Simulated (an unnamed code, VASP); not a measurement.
# Cross-check of CuI between VASP and the unnamed code, part 3 of 3

Wanted: the spread between two codes on one cell, functional and k mesh. The cell is taken from a series of VASP runs on this material, whose earlier steps may have relaxed, scaled or displaced it; both programs get it as it stands.

VASP 6.6.1 and the unnamed code.

So far: The structure; the unnamed code: zone-centre phonons, PBEsol; VASP: zone-centre phonons, PBEsol; Comparison.

## (5) VASP: zone-centre phonons, PBEsol with D3(BJ)

Level of this step: PBEsol with D3(BJ); plane waves and PAW (I, Cu) (VASP).

Second derivatives magnify differences that forces hide, and they need a tight electronic threshold. The cell compared in this pair holds 50.28 Å³, against 52.34 Å³ for the pair before.

Input file INCAR:

```
SYSTEM = CuI
PREC = Accurate
ENCUT = 450
EDIFF = 1E-08
NELM = 100
ISMEAR = 0
SIGMA = 0.03
LREAL = .FALSE.
ALGO = Normal
GGA = PS
IVDW = 12
NBANDS = 15
LASPH = .TRUE.
LORBIT = 11
LWAVE = .FALSE.
LCHARG = .FALSE.
KPAR = 4
IBRION = 6
NFREE = 2
POTIM = 0.015
NSW = 1
ISIF = 2
```

Input file POSCAR:

```
CuI
1.0
    0.0000000000      2.9294396809      2.9294396809
    2.9294396809      0.0000000000      2.9294396809
    2.9294396809      2.9294396809      0.0000000000
I Cu
1 1
Direct
    0.0000000000      0.0000000000      0.0000000000
    0.7500000000      0.7500000000      0.7500000000
```

Input file KPOINTS:

```
Automatic mesh
0
Gamma
10 10 10
0 0 0
```

The projector-augmented-wave data sets are I and Cu (PBE family, release 64).

Launch:

```
$ mpirun -np 4 vasp_std
```

Numbers of over 12 decimals in the logs are rounded to 6 here.

The log of the run:

```text
[banner, memory and clock lines left out]
running    4 mpi-ranks, on    1 nodes
[...]
[... a notice as in an earlier step ...]

 LDA part: xc-table for (Slater+PW92), standard interpolation
 POSCAR, INCAR and KPOINTS ok, starting setup
[...]
entering main loop
       N       E                     dE             d eps       ncg     rms          rms(c)
DAV:   1     0.890949171207E+02    0.89095E+02   -0.70082E+03  1410   0.117E+03
DAV:   2    -0.118053001883E+01   -0.90275E+02   -0.82570E+02  1459   0.228E+02
DAV:   3    -0.653595784910E+01   -0.53554E+01   -0.52750E+01  1880   0.609E+01
DAV:   4    -0.667548785023E+01   -0.13953E+00   -0.13947E+00  1707   0.917E+00
[...]
DAV:  17    -0.630374399932E+01    0.11242E-07   -0.32285E-08  1624   0.310E-03    0.749E-04
DAV:  18    -0.630374405305E+01   -0.53737E-07   -0.10750E-08   978   0.327E-03    0.145E-03
DAV:  19    -0.630374405985E+01   -0.67957E-08   -0.41683E-09   838   0.816E-04
   1 F= -.70106113E+01 E0= -.70106113E+01  d E =-.283780E-12
[... from here on, the cycles between the ionic steps are left out ...]
   2 F= -.70101566E+01 E0= -.70101566E+01  d E =-.286169E-12
   3 F= -.70101564E+01 E0= -.70101564E+01  d E =-.290374E-12
   4 F= -.70101563E+01 E0= -.70101563E+01  d E =-.293723E-12
   5 F= -.70101565E+01 E0= -.70101565E+01  d E =-.292069E-12
 Finite differences progress:
  Degree of freedom:   2/  2
  Displacement:        2/  2
  Total:               4/  4
```

From OUTCAR (step 5):

```text
 Edisp (eV)   -0.70687

 Edisp (eV)   -0.70687

  Total       0.00293     0.00449     0.00449     0.00000    -0.08927     0.00000
  in kB       0.09323     0.14301     0.14301     0.00000    -2.84481     0.00000
  external pressure =        0.13 kB  Pullay stress =        0.00 kB

 POSITION                                       TOTAL-FORCE (eV/Angst)
 -----------------------------------------------------------------------------------
      0.00000      0.00000      0.00000        -0.060466     -0.000000     -0.000000
      4.37916      4.39416      4.39416         0.060466      0.000000      0.000000
 -----------------------------------------------------------------------------------
    total drift:                               -0.000540     -0.000001     -0.000002

  FREE ENERGIE OF THE ION-ELECTRON SYSTEM (eV)
  ---------------------------------------------------
  free  energy   TOTEN  =        -7.0101564965 eV

  energy  without entropy=       -7.0101564965  energy(sigma->0) =       -7.01015650

[... 1 part as in an earlier step ...]

[... 2 further parts left out ...]
[key lines of the parts left out:]
E-fermi :   5.5894
```

## (6) the unnamed code: zone-centre phonons, PBEsol with D3(BJ)

The same cell, functional, mesh and smearing now go to the unnamed code, which takes its cutoff from its data sets.

The cell is taken from a series of VASP runs on this material, whose earlier steps may have relaxed, scaled or displaced it; both programs get it as it stands.

Input file input.yaml:

```yaml
crystal:
  lattice:
    - [0.0, 2.9294396809, 2.9294396809]
    - [2.9294396809, 0.0, 2.9294396809]
    - [2.9294396809, 2.9294396809, 0.0]
  atoms:
    - { symbol: I, position: [0.0, 0.0, 0.0] }
    - { symbol: Cu, position: [0.75, 0.75, 0.75] }
hamiltonian:
  xc: pbesol
  pseudopotentials: { kind: paw }
  dispersion: d3bj
kpoints:
  mp_grid: { grid: [10, 10, 10] }
scf:
  occupations: { method: gaussian, width: 0.03 }
phonons:
  method: dfpt
  qpoints: [[0, 0, 0]]
```

Launch:

```
$ dft run input.yaml --threads 4 --pin off --max-ram 9216MiB --backend cpu --events-out ev --progress --plain --runs-dir out
```

The log of the run:

```text
zone centre: on kpoints.mp_grid the ground state, and the responses unless they are solved on pairs of k-points, stand on 102 of the mesh's 1000 k-points, reduced under 8 symmetry operations, with k and −k counted as one. Each operation leaves every solved displacement unchanged or reverses it
[...]
Crystal: 2 atoms, lattice volume = 50.279 Å³
[...]
ASR residual per site (eV/Å²): 3.43e-5 8.22e-6
  Γ frequencies (cm⁻¹): 0.00 0.00 0.00 161.07 161.07 161.07
  non-analytic LO–TO correction: not included (Born effective charges unavailable; polar crystals: no LO–TO splitting at Γ)
--- Phonons (arbitrary-q DFPT): 1 explicit q-point ---
[...]
[key lines of the parts left out:]
SCF converged after 9 iterations
Free energy (F): -14021.982681 eV
Fermi energy:    10.223357 eV
```

Elapsed: 12 s, on 4 threads of Arm Neoverse V1, shared host; peak memory 0.63 GiB; 45 s of CPU time.

## (7) Differences

What differs besides the data sets and the points named for the pairs above, as far as they apply: the unnamed code takes the dispersion share of the force constants at frozen C6 weights, VASP differentiates the full forces; VASP uses finite displacements, the unnamed code perturbation theory. Total energies have different zeros and are not compared.

Compared:

| quantity | unnamed code | VASP | difference |
| --- | --- | --- | --- |
| optical mode 1 to 3 (cm⁻¹) | 161.1 | 161.0 | +0.04 % |

Modes are paired by rising frequency and degeneracy, not by their patterns, so a pair may still set unlike modes beside each other.

## (8) Further runs

Further runs change the set-up of one program: the unnamed code's method, potentials or start, or VASP's data sets, cutoff or form of LDA. The table gives the unnamed code less VASP for each quantity, since a change that brings one quantity closer may part another.

```csv
run,optical mode 1 to 3 (%)
as above,0.040
The unnamed code's all-electron LAPW method,-0.060
```

The further unnamed-code run took 75 s on 4 threads of Arm Neoverse V1, shared host.

## (9) Results

* r.m.s. difference of the optical zone-centre modes, each program's sorted by frequency (zone-centre phonons, PBEsol): 0.65 cm⁻¹
* difference in ε∞ xx (zone-centre phonons, PBEsol): +1.4 %
* r.m.s. difference of the optical zone-centre modes, each program's sorted by frequency (zone-centre phonons, PBEsol with D3(BJ)): 0.064 cm⁻¹

**Reading.** The r.m.s. difference of the optical zone-centre modes, each program's sorted by frequency is 0.65 cm⁻¹ (zone-centre phonons, PBEsol). Among the rows given in per cent, the largest difference of the zone-centre phonons, PBEsol pair is in ε∞ xx, +1.4 %; the dielectric tensor converges slowly with the mesh, which the unnamed code refines and VASP takes as typed. Zone-centre phonons, PBEsol with D3(BJ), the unnamed code's all-electron LAPW method: the difference in optical mode 1 to 3 goes from 0.040 to -0.060 %. Such differences can come from data sets, numerical settings and the points named under the comparisons, not from the functional's error against experiment.

[Lines on the potential files, build, host, timing and source positions are cut from VASP's logs without a mark.]

[Logs are printed without paths, hosts, clocks, repeated set-up lines and the standing remarks that a program may print on its own settings, such as how far it seeks lower states.]

[Hosts, paths, dates, database ids (printed as entryN), source tags and the programs' standing remarks are cut or masked in the printed files.]
